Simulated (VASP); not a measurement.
# TePd (P1) in VASP: notebook

The runs below take TePd through single point, with PBEsol.

Everything below comes from runs of VASP 6.6.1. Logs are shortened: lines on timing, memory, paths and dates and some standing lists are left out, and cuts for length are marked.

## 1. The cell of the first run

The typed cell holds 4 atoms: a = 4.152 Å, b = 4.152 Å, c = 5.672 Å, α = 90.00°, β = 90.00°, γ = 120.00°.

## 2. Single point, PBEsol

INCAR reads:

```
SYSTEM = TePd
  PREC = Accurate
  ENCUT = 500
  EDIFF = 1E-6
  ISMEAR = -1
  SIGMA = 0.02
  LREAL = .FALSE.
  LASPH = .TRUE.
  NELM = 120
  ALGO = Normal
  ISIF = 2
  LWAVE = .FALSE.
  LCHARG = .FALSE.
  GGA = PS
  NBANDS = 24
  GGA_COMPAT = .FALSE.
```

KPOINTS reads:

```
Automatic mesh
0
G
  3 3 2
  0 0 0
```

POSCAR reads:

```
TePd
1.0
    4.1521000000      0.0000000000      0.0000000000
   -2.0760500000      3.5958240000      0.0000000000
    0.0000000000      0.0000000000      5.6719000000
Te Pd
2 2
Direct
    0.3762263264      0.7127473772      0.2760694542
    0.6600314019      0.3019637701      0.7531344177
   -0.0104754757     -0.0431045485     -0.0136869712
    0.0402302636      0.0485634840      0.4856859510
```

Potentials or basis: VASP PAW PBE potentials, release 64 (Te, Pd).

Run with:

```sh
> cat potpaw_PBE.64/Te/POTCAR potpaw_PBE.64/Pd/POTCAR > POTCAR
> mpirun -np 1 vasp_std > vasp.out
```

OUTCAR:

```text
SYSTEM = TePd
   PREC = Accurate
   ENCUT = 500
   EDIFF = 1E-6
   ISMEAR = -1
   LREAL = .FALSE.
   LASPH = .TRUE.
   NELM = 120
   ISIF = 2
   GGA = PS

 ion  position               nearest neighbor table
   1  0.376  0.713  0.276-   4 2.67   4 2.67   4 2.69   3 2.76   3 2.82   3 3.18   2 3.44   2 3.65

   2  0.660  0.302  0.753-   3 2.70   4 2.71   4 2.75   3 2.75   3 2.76   4 3.08   1 3.44   1 3.65

   3  0.990  0.957  0.986-   2 2.70   2 2.75   1 2.76   2 2.76   1 2.82   4 2.85   4 2.86   1 3.18

   4  0.040  0.049  0.486-   1 2.67   1 2.67   1 2.69   2 2.71   2 2.75   3 2.85   3 2.86   2 3.08

  LATTYP: Found a hexagonal cell.
 ALAT       =     4.1521000000
 C/A-ratio  =     1.3660316466

  Lattice vectors:

 A1 = (   4.1521000000,   0.0000000000,   0.0000000000)
 A2 = (  -2.0760500000,   3.5958240000,   0.0000000000)
 A3 = (   0.0000000000,   0.0000000000,   5.6719000000)

Analysis of symmetry for initial positions (statically):
=====================================================================
 Subroutine PRICEL returns:
 Original cell was already a primitive cell.

 Routine SETGRP: Setting up the symmetry group for a
 hexagonal supercell.

 Subroutine GETGRP returns: Found  1 space group operations
 (whereof  1 operations were pure point group operations)
 out of a pool of 24 trial point group operations.

The static configuration has the point symmetry C_1 .

Analysis of symmetry for dynamics (positions and initial velocities):
=====================================================================
 Subroutine PRICEL returns:
 Original cell was already a primitive cell.

 Routine SETGRP: Setting up the symmetry group for a
 hexagonal supercell.

 Subroutine GETGRP returns: Found  1 space group operations
 (whereof  1 operations were pure point group operations)
 out of a pool of 24 trial point group operations.

The dynamic configuration has the point symmetry C_1 .

 Subroutine INISYM returns: Found  1 space group operations
 (whereof  1 operations are pure point group operations),
 and found     1 'primitive' translations

----------------------------------------------------------------------------------------

                                     Primitive cell

  volume of cell :      84.6827

  direct lattice vectors                    reciprocal lattice vectors
     4.152100000  0.000000000  0.000000000     0.240841984  0.139050187  0.000000000
    -2.076050000  3.595824000  0.000000000     0.000000000  0.278100374  0.000000000
     0.000000000  0.000000000  5.671900000     0.000000000  0.000000000  0.176307763

  length of vectors
     4.152100000  4.152099932  5.671900000     0.278100370  0.278100374  0.176307763

  position of ions in fractional coordinates (direct lattice)
     0.376226326  0.712747377  0.276069454
     0.660031402  0.301963770  0.753134418
     0.989524524  0.956895452  0.986313029
     0.040230264  0.048563484  0.485685951

  ion indices of the primitive-cell ions
   primitive index   ion index
                 1           1
                 2           2
                 3           3
                 4           4

----------------------------------------------------------------------------------------

 KPOINTS: Automatic mesh

Automatic generation of k-mesh.
 Grid dimensions read from file:
 generate k-points for:    3    3    2

 Generating k-lattice:

  Cartesian coordinates                     Fractional coordinates (reciprocal lattice)
     0.080280661  0.046350062  0.000000000     0.333333333  0.000000000  0.000000000
     0.000000000  0.092700125  0.000000000     0.000000000  0.333333333  0.000000000
     0.000000000  0.000000000  0.088153881     0.000000000  0.000000000  0.500000000

  Length of vectors
     0.092700123  0.092700125  0.088153881

  Shift w.r.t. Gamma in fractional coordinates (k-lattice)
     0.000000000  0.000000000  0.000000000

 Subroutine IBZKPT returns following result:
 ===========================================

 Found     10 irreducible k-points:

 Following reciprocal coordinates:
            Coordinates               Weight
  0.000000  0.000000  0.000000      1.000000
  0.333333 -0.000000  0.000000      2.000000
  0.000000  0.333333  0.000000      2.000000
 -0.333333  0.333333  0.000000      2.000000
  0.333333  0.333333  0.000000      2.000000
  0.000000  0.000000  0.500000      1.000000
  0.333333 -0.000000  0.500000      2.000000
  0.000000  0.333333  0.500000      2.000000
 -0.333333  0.333333  0.500000      2.000000
  0.333333  0.333333  0.500000      2.000000
   k-points           NKPTS =     10   k-points in BZ     NKDIM =     10   number of bands    NBANDS=     24
   number of dos      NEDOS =    301   number of ions     NIONS =      4
   total plane-waves  NPLWV =  37800
   dimension x,y,z NGX =    30 NGY =   30 NGZ =   42
   dimension x,y,z NGXF=    60 NGYF=   60 NGZF=   84
   ions per type =               2   2
   NGX,Y,Z   is equivalent  to a cutoff of  12.01, 12.01, 12.31 a.u.
   NGXF,Y,Z  is equivalent  to a cutoff of  24.02, 24.02, 24.62 a.u.
 SYSTEM =  TePd
   PREC   = accura    normal or accurate (medium, high low for compatibility)
   ISTART =      0    job   : 0-new  1-cont  2-samecut
   ICHARG =      2    charge: 1-file 2-atom 10-const
   ISPIN  =      1    spin polarized calculation?
   LNONCOLLINEAR =      F non collinear calculations
   LSORBIT =      F    spin-orbit coupling
   LASPH  =      T    aspherical Exc in radial PAW
   ENCUT  =  500.0 eV  36.75 Ry    6.06 a.u.   7.57  7.57 10.34*2*pi/ulx,y,z
   NELM   =    120;   NELMIN=  2; NELMDL= -5     # of ELM steps
   EDIFF  = 0.1E-05   stopping-criterion for ELM
   LREAL  =      F    real-space projection
   EDIFFG = 0.1E-04   stopping-criterion for IOM
   NSW    =      0    number of steps for IOM
   IBRION =     -1    ionic relax: 0-MD 1-quasi-New 2-CG
   NFREE  =      0    steps in history (QN), initial steepest desc. (CG)
   ISIF   =      2    stress and relaxation
   ISYM   =      2    0-nonsym 1-usesym 2-fastsym
   POTIM  = 0.5000    time-step for ionic-motion
   TEBEG  =    0.0;   TEEND  =   0.0 temperature during run
   PSTRESS=    0.0 pullay stress
   NELECT =      32.0000    total number of electrons
   NUPDOWN=      -1.0000    fix difference up-down
   EMIN   =  10.00;   EMAX   =-10.00  energy-range for DOS
   EFERMI =   0.00;   METHOD = LEGACY
   ISMEAR =    -1;   SIGMA  =   0.02  broadening in eV -4-tet -1-fermi 0-gaus
   EFERMI_NEDOS =   21; number of points for ismear=-14 and -15
   IALGO  =     38    algorithm
   IMIX   =      4    mixing-type and parameters
     AMIX     =   0.40;   BMIX     =  1.00
     AMIX_MAG =   1.60;   BMIX_MAG =  1.00
  volume/ion in A,a.u.               =      21.17       142.87
  Fermi-wavevector in a.u.,A,eV,Ry     =   1.183568  2.236619 19.059494  1.400833
  Thomas-Fermi vector in A             =   2.319800
   LORBIT       =      0    0 simple, 1 ext, 2 COOP (PROOUT), +10 PAW based schemes
   GGA     = PS    functional components
   LHFCALC =     F    Hartree Fock is set to
   AEXX    =    0.0000 exact exchange contribution
   IVDW    =     0    specifies the selected vdW correction
   LEPSILON=     F    determine dielectric tensor
   LRPA    =     F    only Hartree local field effects (RPA)
 non-spin polarized calculation
  energy-cutoff  :      500.00
  volume of cell :       84.68
 maximum number of plane-waves:      2166
 NGX is ok and might be reduce to    30
   NGX = 15   NGY = 15   NGZ = 21

 number of electron      32.0000001 magnetization

 Free energy of the ion-electron system (eV)
  ---------------------------------------------------
  ext. energy  EPLUGINS =         0.00000000
  ---------------------------------------------------
  free energy    TOTEN  =       -20.13495484 eV

  energy without entropy =      -20.12815689  energy(sigma->0) =      -20.13155586

 E-fermi :   9.0752     XC(G=0): -11.2736

 val. band max:        9.0701469007   @ k =   0.3333  -0.0000   0.5000
 cond. band min:       9.1212352820   @ k =   0.0000   0.3333   0.5000
 fundamental gap:      0.0510883813
 Fermi energy:         9.0752129818

 k-point     1 :       0.0000    0.0000    0.0000
  band No.  band energies     occupation
      1      -4.5058      2.00000
      2      -2.0803      2.00000
      3       2.4511      2.00000
      4       3.4306      2.00000
      5       3.6968      2.00000
      6       4.5676      2.00000
[... 16 lines left out ...]
     23      16.6239      0.00000
     24      17.3079      0.00000

 k-point     2 :       0.3333   -0.0000    0.0000
  band No.  band energies     occupation
      1      -3.6249      2.00000
      2      -2.3709      2.00000
      3       2.9873      2.00000
      4       3.6330      2.00000
      5       4.0078      2.00000
      6       4.3688      2.00000
[... 16 lines left out ...]
     23      16.3356      0.00000
     24      17.4099      0.00000

 k-point     3 :       0.0000    0.3333    0.0000
  band No.  band energies     occupation
      1      -3.6398      2.00000
      2      -2.3806      2.00000
      3       3.2987      2.00000
      4       3.5440      2.00000
      5       3.5716      2.00000
      6       4.3549      2.00000
[... 16 lines left out ...]
     23      16.3388      0.00000
     24      17.7128      0.00000

 k-point     4 :      -0.3333    0.3333    0.0000
  band No.  band energies     occupation
      1      -3.6190      2.00000
      2      -2.3847      2.00000
      3       3.0510      2.00000
      4       3.5988      2.00000
      5       3.9441      2.00000
      6       4.3616      2.00000
[... 16 lines left out ...]
     23      16.3168      0.00000
     24      17.4116      0.00000

 k-point     5 :       0.3333    0.3333    0.0000
  band No.  band energies     occupation
      1      -2.9243      2.00000
      2      -2.5998      2.00000
      3       2.5873      2.00000
      4       3.3356      2.00000
      5       3.6090      2.00000
      6       4.4604      2.00000
[... 16 lines left out ...]
     23      17.0301      0.00000
     24      18.0263      0.00000

 k-point     6 :       0.0000    0.0000    0.5000
  band No.  band energies     occupation
      1      -3.7724      2.00000
      2      -3.3638      2.00000
      3       3.9996      2.00000
      4       4.1238      2.00000
      5       4.4119      2.00000
      6       4.4629      2.00000
[... 16 lines left out ...]
     23      14.8955      0.00000
     24      15.0527      0.00000

 k-point     7 :       0.3333   -0.0000    0.5000
  band No.  band energies     occupation
      1      -3.1614      2.00000
      2      -2.9110      2.00000
      3       2.9979      2.00000
      4       3.1269      2.00000
      5       4.3222      2.00000
      6       4.5122      2.00000
[... 16 lines left out ...]
     23      17.2210      0.00000
     24      17.3773      0.00000

 k-point     8 :       0.0000    0.3333    0.5000
  band No.  band energies     occupation
      1      -3.1573      2.00000
      2      -2.9158      2.00000
      3       2.8525      2.00000
      4       3.0523      2.00000
      5       4.0865      2.00000
      6       4.3857      2.00000
[... 16 lines left out ...]
     23      17.0651      0.00000
     24      17.2594      0.00000

 k-point     9 :      -0.3333    0.3333    0.5000
  band No.  band energies     occupation
      1      -3.1574      2.00000
      2      -2.9125      2.00000
      3       2.9729      2.00000
      4       3.1082      2.00000
      5       4.2562      2.00000
      6       4.4624      2.00000
[... 16 lines left out ...]
     23      17.2405      0.00000
     24      17.4057      0.00000

 k-point    10 :       0.3333    0.3333    0.5000
  band No.  band energies     occupation
      1      -2.7763      2.00000
      2      -2.6924      2.00000
      3       3.2319      2.00000
      4       3.2671      2.00000
      5       3.7065      2.00000
      6       3.9864      2.00000
[... 16 lines left out ...]
     23      16.8169      0.00000
     24      17.1119      0.00000

------------------------ aborting loop because EDIFF is reached ----------------------------------------

  FORCE on cell =-STRESS in cart. coord.  units (eV):
  Direction    XX          YY          ZZ          XY          YZ          ZX
  --------------------------------------------------------------------------------------
  -------------------------------------------------------------------------------------
  Total        0.5426938      2.4019792     -0.8821454     -0.0073380      0.2395586      0.2454846
  in kB       10.2676404     45.4448862    -16.6899863     -0.1388332      4.5323938      4.6445113
  external PRESSURE =      13.0075135 kB  Pullay stress =       0.0000000 kB

 VOLUME and BASIS-vectors are now :
 -----------------------------------------------------------------------------
  energy-cutoff  :      500.00
  volume of cell :       84.68
      direct lattice vectors                 reciprocal lattice vectors
     4.152100000  0.000000000  0.000000000     0.240841984  0.139050187  0.000000000
    -2.076050000  3.595824000  0.000000000     0.000000000  0.278100374  0.000000000
     0.000000000  0.000000000  5.671900000     0.000000000  0.000000000  0.176307763

 POSITION                                       TOTAL-FORCE (eV/Angst)
 -----------------------------------------------------------------------------------
      0.08243      2.56291      1.56584        -0.002581      0.038287     -0.245126
      2.11362      1.08581      4.27170         0.021595      0.088403     -0.218302
      2.12204      3.44083      5.59427         0.017783      0.152116      0.178184
      0.06622      0.17463      2.75476        -0.036798     -0.278806      0.285244
 -----------------------------------------------------------------------------------
    total drift:                                0.000130      0.000043     -0.000055

  FREE ENERGIE OF THE ION-ELECTRON SYSTEM (eV)
  ---------------------------------------------------
  free  energy   TOTEN  =       -20.1349548365 eV

  energy  without entropy=      -20.1281568901  energy(sigma->0) =      -20.13155586
```

Run time: 14 s. Hardware: 1 thread of AMD EPYC 9R45 (Zen 5), shared host; peak memory 0.16 GiB.

Results:

```yaml
Free_energy: -20.1350 eV
Pressure: 1.3 GPa
Largest_force: 0.401 eV/Å
Band_gap_on_the_k_mesh: zero (bands 16 and 17 overlap by 1.27 eV)
```

Forces in eV/Å, atoms in the order of the input:
```
Te  -0.003  0.038 -0.245
Te   0.022  0.088 -0.218
Pd   0.018  0.152  0.178
Pd  -0.037 -0.279  0.285
```

Stress tensor (GPa, compression positive):
```
 1.03 -0.01  0.46
-0.01  4.54  0.45
 0.46  0.45 -1.67
```

Caveat: the k points lie up to 0.58 Å⁻¹ apart, too coarse for converged energies and pressures of a metal; the PAW data sets were made with another functional, which shifts forces and pressure a little; spin-orbit coupling is left out, which moves the levels of the heavy elements.

(Part 1 of 2 ends here.)
